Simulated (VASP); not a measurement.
# B2O3 (Cmc2_1) in VASP: single point with PBEsol

Aim: the single point of B2O3 with PBEsol.

All numbers are computed with VASP 6.6.1; they aren't measurements. Logs are shortened: lines on timing, memory, paths and dates and some standing lists are left out, and cuts for length are marked.

**1. The crystal as given**

The structure is orthorhombic, space group Cmc2_1 (No. 36). The conventional cell has a = 7.824 Å, b = 4.624 Å, c = 4.134 Å, α = 90.00°, β = 90.00°, γ = 90.00°. B (site symmetry 1) has 4 O at 1.38 to 1.51 Å as nearest neighbours. Around O (site symmetry m) lie 2 B at 1.38 Å. Around O (site symmetry 1) lie 3 B at 1.50 to 1.51 Å.

The cell is a database's computed one.

**2. Single point, PBEsol**

Input file INCAR:

```
  PREC = Accurate
  ENCUT = 520
  EDIFF = 1E-7
  ISMEAR = 0
  SIGMA = 0.02
  LREAL = False
  LASPH = True
  NELM = 100
  ALGO = Fast
  ISIF = 2
  LWAVE = False
  LCHARG = False
  GGA = PS
  NBANDS = 35
```

Input file KPOINTS:

```
Automatic mesh
0
Gamma
  10 10 8
```

Input file POSCAR:

```
B2O3
1.0
    3.9122405243     -2.3119350936      0.0000000000
    3.9122405243      2.3119350936      0.0000000000
    0.0000000000      0.0000000000      4.1339677576
B O
4 6
Direct
    0.0062849069      0.3239279735      0.5676933273
    0.9937150931      0.6760720265      0.0676933273
    0.3239279735      0.0062849069      0.0676933273
    0.6760720265      0.9937150931      0.5676933273
    0.7551419509      0.2448580491      0.5000017748
    0.2448580491      0.7551419509      0.0000017748
    0.9209379448      0.6603179706      0.4186067803
    0.0790620552      0.3396820294      0.9186067803
    0.6603179706      0.9209379448      0.9186067803
    0.3396820294      0.0790620552      0.4186067803
```

Potentials or basis: VASP PAW PBE potentials, release 64 (B, O).

Started as:

```console
> cat potpaw_PBE.64/B/POTCAR potpaw_PBE.64/O/POTCAR > POTCAR
> mpirun -np 1 vasp_std > vasp.out
```

OUTCAR:

```text
PREC = Accurate
   ENCUT = 520
   EDIFF = 1E-7
   ISMEAR = 0
   LREAL = False
   LASPH = True
   NELM = 100
   ISIF = 2
   GGA = PS

 ion  position               nearest neighbor table
   1  0.006  0.324  0.568-   5 1.38   8 1.50  10 1.51   7 1.51
   2  0.994  0.676  0.068-   6 1.38   7 1.50   9 1.51   8 1.51
   3  0.324  0.006  0.068-   6 1.38  10 1.50   8 1.51   9 1.51
   4  0.676  0.994  0.568-   5 1.38   9 1.50   7 1.51  10 1.51
   5  0.755  0.245  0.500-   1 1.38   4 1.38
   6  0.245  0.755  0.000-   2 1.38   3 1.38
   7  0.921  0.660  0.419-   2 1.50   4 1.51   1 1.51
   8  0.079  0.340  0.919-   1 1.50   3 1.51   2 1.51
   9  0.660  0.921  0.919-   4 1.50   2 1.51   3 1.51
  10  0.340  0.079  0.419-   3 1.50   1 1.51   4 1.51

  LATTYP: Found a base centered orthorhombic cell.
 ALAT       =     4.6238701872
 B/A-ratio  =     1.6921930616
 C/A-ratio  =     0.8940492683

  Lattice vectors:

 A1 = (  -3.9122405243,  -2.3119350936,   0.0000000000)
 A2 = (   3.9122405243,  -2.3119350936,   0.0000000000)
 A3 = (   0.0000000000,   0.0000000000,   4.1339677576)

Analysis of symmetry for initial positions (statically):
=====================================================================
 Subroutine PRICEL returns:
 Original cell was already a primitive cell.

 Routine SETGRP: Setting up the symmetry group for a
 base centered orthorhombic supercell.

 Subroutine GETGRP returns: Found  4 space group operations
 (whereof  2 operations were pure point group operations)
 out of a pool of  8 trial point group operations.

The static configuration has the point symmetry C_1h.
 The point group associated with its full space group is C_2v.

Analysis of symmetry for dynamics (positions and initial velocities):
=====================================================================
 Subroutine PRICEL returns:
 Original cell was already a primitive cell.

 Routine SETGRP: Setting up the symmetry group for a
 base centered orthorhombic supercell.

 Subroutine GETGRP returns: Found  4 space group operations
 (whereof  2 operations were pure point group operations)
 out of a pool of  8 trial point group operations.

The dynamic configuration has the point symmetry C_1h.
 The point group associated with its full space group is C_2v.

 Subroutine INISYM returns: Found  4 space group operations
 (whereof  2 operations are pure point group operations),
 and found     1 'primitive' translations

----------------------------------------------------------------------------------------

                                     Primitive cell

  volume of cell :      74.7822

  direct lattice vectors                    reciprocal lattice vectors
     3.912240524 -2.311935094  0.000000000     0.127804003 -0.216269047  0.000000000
     3.912240524  2.311935094  0.000000000     0.127804003  0.216269047  0.000000000
     0.000000000  0.000000000  4.133967758     0.000000000  0.000000000  0.241898355

  length of vectors
     4.544300804  4.544300804  4.133967758     0.251209403  0.251209403  0.241898355

  position of ions in fractional coordinates (direct lattice)
     0.006284907  0.323927973  0.567693327
     0.993715093  0.676072027  0.067693327
     0.323927973  0.006284907  0.067693327
     0.676072027  0.993715093  0.567693327
     0.755141951  0.244858049  0.500001775
     0.244858049  0.755141951  0.000001775
     0.920937945  0.660317971  0.418606780
     0.079062055  0.339682029  0.918606780
     0.660317971  0.920937945  0.918606780
     0.339682029  0.079062055  0.418606780

  ion indices of the primitive-cell ions
   primitive index   ion index
                 1           1
                 2           2
                 3           3
                 4           4
                 5           5
                 6           6
                 7           7
                 8           8
                 9           9
                10          10

----------------------------------------------------------------------------------------

 KPOINTS: Automatic mesh

Automatic generation of k-mesh.
 Grid dimensions read from file:
 generate k-points for:   10   10    8

 Generating k-lattice:

  Cartesian coordinates                     Fractional coordinates (reciprocal lattice)
     0.012780400 -0.021626905  0.000000000     0.100000000  0.000000000  0.000000000
     0.012780400  0.021626905  0.000000000     0.000000000  0.100000000  0.000000000
     0.000000000  0.000000000  0.030237294     0.000000000  0.000000000  0.125000000

  Length of vectors
     0.025120940  0.025120940  0.030237294

  Shift w.r.t. Gamma in fractional coordinates (k-lattice)
     0.000000000  0.000000000  0.000000000

 Subroutine IBZKPT returns following result:
 ===========================================

 Found    155 irreducible k-points:

 Following reciprocal coordinates:
            Coordinates               Weight
  0.000000  0.000000  0.000000      1.000000
  0.100000  0.000000  0.000000      4.000000
  0.200000  0.000000  0.000000      4.000000
  0.300000 -0.000000  0.000000      4.000000
  0.400000  0.000000  0.000000      4.000000
  0.500000  0.000000  0.000000      2.000000
[... 16 lines left out ...]
  0.300000  0.300000  0.000000      2.000000
  0.400000  0.300000  0.000000      4.000000
 [... further k-points ...]
   k-points           NKPTS =    155   k-points in BZ     NKDIM =    155   number of bands    NBANDS=     35
   number of dos      NEDOS =    301   number of ions     NIONS =     10
   total plane-waves  NPLWV =  41472
   dimension x,y,z NGX =    36 NGY =   36 NGZ =   32
   dimension x,y,z NGXF=    72 NGYF=   72 NGZF=   64
   ions per type =               4   6
   NGX,Y,Z   is equivalent  to a cutoff of  13.17, 13.17, 12.87 a.u.
   NGXF,Y,Z  is equivalent  to a cutoff of  26.34, 26.34, 25.74 a.u.
 SYSTEM =  unknown system
   PREC   = accura    normal or accurate (medium, high low for compatibility)
   ISTART =      0    job   : 0-new  1-cont  2-samecut
   ICHARG =      2    charge: 1-file 2-atom 10-const
   ISPIN  =      1    spin polarized calculation?
   LNONCOLLINEAR =      F non collinear calculations
   LSORBIT =      F    spin-orbit coupling
   LASPH  =      T    aspherical Exc in radial PAW
   ENCUT  =  520.0 eV  38.22 Ry    6.18 a.u.   8.45  8.45  7.69*2*pi/ulx,y,z
   NELM   =    100;   NELMIN=  2; NELMDL= -5     # of ELM steps
   EDIFF  = 0.1E-06   stopping-criterion for ELM
   LREAL  =      F    real-space projection
   EDIFFG = 0.1E-05   stopping-criterion for IOM
   NSW    =      0    number of steps for IOM
   IBRION =     -1    ionic relax: 0-MD 1-quasi-New 2-CG
   NFREE  =      0    steps in history (QN), initial steepest desc. (CG)
   ISIF   =      2    stress and relaxation
   ISYM   =      2    0-nonsym 1-usesym 2-fastsym
   POTIM  = 0.5000    time-step for ionic-motion
   TEBEG  =    0.0;   TEEND  =   0.0 temperature during run
   PSTRESS=    0.0 pullay stress
   NELECT =      48.0000    total number of electrons
   NUPDOWN=      -1.0000    fix difference up-down
   EMIN   =  10.00;   EMAX   =-10.00  energy-range for DOS
   EFERMI =   0.00;   METHOD = LEGACY
   ISMEAR =     0;   SIGMA  =   0.02  broadening in eV -4-tet -1-fermi 0-gaus
   EFERMI_NEDOS =   21; number of points for ismear=-14 and -15
   IALGO  =     68    algorithm
   IMIX   =      4    mixing-type and parameters
     AMIX     =   0.40;   BMIX     =  1.00
     AMIX_MAG =   1.60;   BMIX_MAG =  1.00
  volume/ion in A,a.u.               =       7.48        50.47
  Fermi-wavevector in a.u.,A,eV,Ry     =   1.412177  2.668628 27.133338  1.994244
  Thomas-Fermi vector in A             =   2.533953
   LORBIT       =      0    0 simple, 1 ext, 2 COOP (PROOUT), +10 PAW based schemes
   GGA     = PS    functional components
   LHFCALC =     F    Hartree Fock is set to
   AEXX    =    0.0000 exact exchange contribution
   IVDW    =     0    specifies the selected vdW correction
   LEPSILON=     F    determine dielectric tensor
   LRPA    =     F    only Hartree local field effects (RPA)
 non-spin polarized calculation
 RMM-DIIS sequential band-by-band and
 Gauss-broadening in eV      SIGMA  =   0.02
  energy-cutoff  :      520.00
  volume of cell :       74.78
 maximum number of plane-waves:      2061
 NGX is ok and might be reduce to    36
   NGX = 17   NGY = 17   NGZ = 15

 number of electron      48.0000009 magnetization

 Free energy of the ion-electron system (eV)
  ---------------------------------------------------
  ext. energy  EPLUGINS =         0.00000000
  ---------------------------------------------------
  free energy    TOTEN  =       -83.90016629 eV

  energy without entropy =      -83.90016629  energy(sigma->0) =      -83.90016629

 E-fermi :   2.9588     XC(G=0): -11.3726

 val. band max:        2.7619193607   @ k =  -0.1000   0.1000   0.3750
 cond. band min:      11.1739068382   @ k =   0.0000   0.0000   0.0000
 fundamental gap:      8.4119874775
 Fermi energy:         2.9587992455

 k-point     1 :       0.0000    0.0000    0.0000
  band No.  band energies     occupation
      1     -19.3207      2.00000
      2     -16.3399      2.00000
      3     -16.2259      2.00000
      4     -16.0002      2.00000
      5     -15.1040      2.00000
      6     -14.9905      2.00000
[... 27 lines left out ...]
     34      16.0936      0.00000
     35      16.5988      0.00000

 k-point     2 :       0.1000    0.0000    0.0000
  band No.  band energies     occupation
      1     -19.2745      2.00000
      2     -16.4858      2.00000
      3     -16.3089      2.00000
      4     -15.8366      2.00000
      5     -15.1201      2.00000
      6     -14.9997      2.00000
[... 27 lines left out ...]
     34      16.2187      0.00000
     35      16.6194      0.00000
[... 796 lines left out ...]
     34      16.4546      0.00000
     35      17.1049      0.00000

 k-point    24 :       0.4000    0.3000    0.0000
  band No.  band energies     occupation
      1     -18.9699      2.00000
      2     -16.8447      2.00000
      3     -16.1713      2.00000
      4     -16.0542      2.00000
      5     -15.3579      2.00000
      6     -15.0241      2.00000
[... 27 lines left out ...]
     34      16.7636      0.00000
     35      16.8420      0.00000

 [... further k-points ...]

------------------------ aborting loop because EDIFF is reached ----------------------------------------

  FORCE on cell =-STRESS in cart. coord.  units (eV):
  Direction    XX          YY          ZZ          XY          YZ          ZX
  --------------------------------------------------------------------------------------
  -------------------------------------------------------------------------------------
  Total        0.5766656      0.2814734      0.3698435      0.0000000      0.0000000      0.0000000
  in kB       12.3548190      6.0304484      7.9237425      0.0000000      0.0000000      0.0000000
  external PRESSURE =       8.7696700 kB  Pullay stress =       0.0000000 kB

 VOLUME and BASIS-vectors are now :
 -----------------------------------------------------------------------------
  energy-cutoff  :      520.00
  volume of cell :       74.78
      direct lattice vectors                 reciprocal lattice vectors
     3.912240524 -2.311935094  0.000000000     0.127804003 -0.216269047  0.000000000
     3.912240524  2.311935094  0.000000000     0.127804003  0.216269047  0.000000000
     0.000000000  0.000000000  4.133967758     0.000000000  0.000000000  0.241898355

 POSITION                                       TOTAL-FORCE (eV/Angst)
 -----------------------------------------------------------------------------------
      1.29187      0.73437      2.34683         0.030941      0.016413     -0.005199
      6.53261     -0.73437      0.27984        -0.030941     -0.016413     -0.005199
      1.29187     -0.73437      0.27984         0.030941     -0.016413     -0.005199
      6.53261      0.73437      2.34683        -0.030941      0.016413     -0.005199
      3.91224     -1.17974      2.06699         0.000000      0.011317     -0.013325
      3.91224      1.17974      0.00001         0.000000     -0.011317     -0.013325
      6.18625     -0.60254      1.73051        -0.004545      0.000797      0.011861
      1.63823      0.60254      3.79749         0.004545     -0.000797      0.011861
      6.18625      0.60254      3.79749        -0.004545     -0.000797      0.011861
      1.63823     -0.60254      1.73051         0.004545      0.000797      0.011861
 -----------------------------------------------------------------------------------
    total drift:                               -0.000001     -0.000000      0.001272

  FREE ENERGIE OF THE ION-ELECTRON SYSTEM (eV)
  ---------------------------------------------------
  free  energy   TOTEN  =       -83.9001662894 eV

  energy  without entropy=      -83.9001662894  energy(sigma->0) =      -83.90016629
```

Wall time 3.4 min (1 thread of Intel Xeon 6975P-C (Granite Rapids), shared host); peak memory 0.4 GiB.

Results:

- Free energy: -83.9002 eV
- Pressure: 0.9 GPa
- Largest force: 0.035 eV/Å
- Band gap on the k mesh: 8.41 eV, indirect (least direct gap 8.72 eV)

Forces on the atoms (eV/Å):
```
B    0.031  0.016 -0.005
B   -0.031 -0.016 -0.005
B    0.031 -0.016 -0.005
B   -0.031  0.016 -0.005
O    0.000  0.011 -0.013
O    0.000 -0.011 -0.013
O   -0.005  0.001  0.012
O    0.005 -0.001  0.012
O   -0.005 -0.001  0.012
O    0.005  0.001  0.012
```

Caveat: the PAW data sets were made with another functional, which shifts forces and pressure a little. A hybrid or GW would open this gap; PBEsol tends to underestimate it.
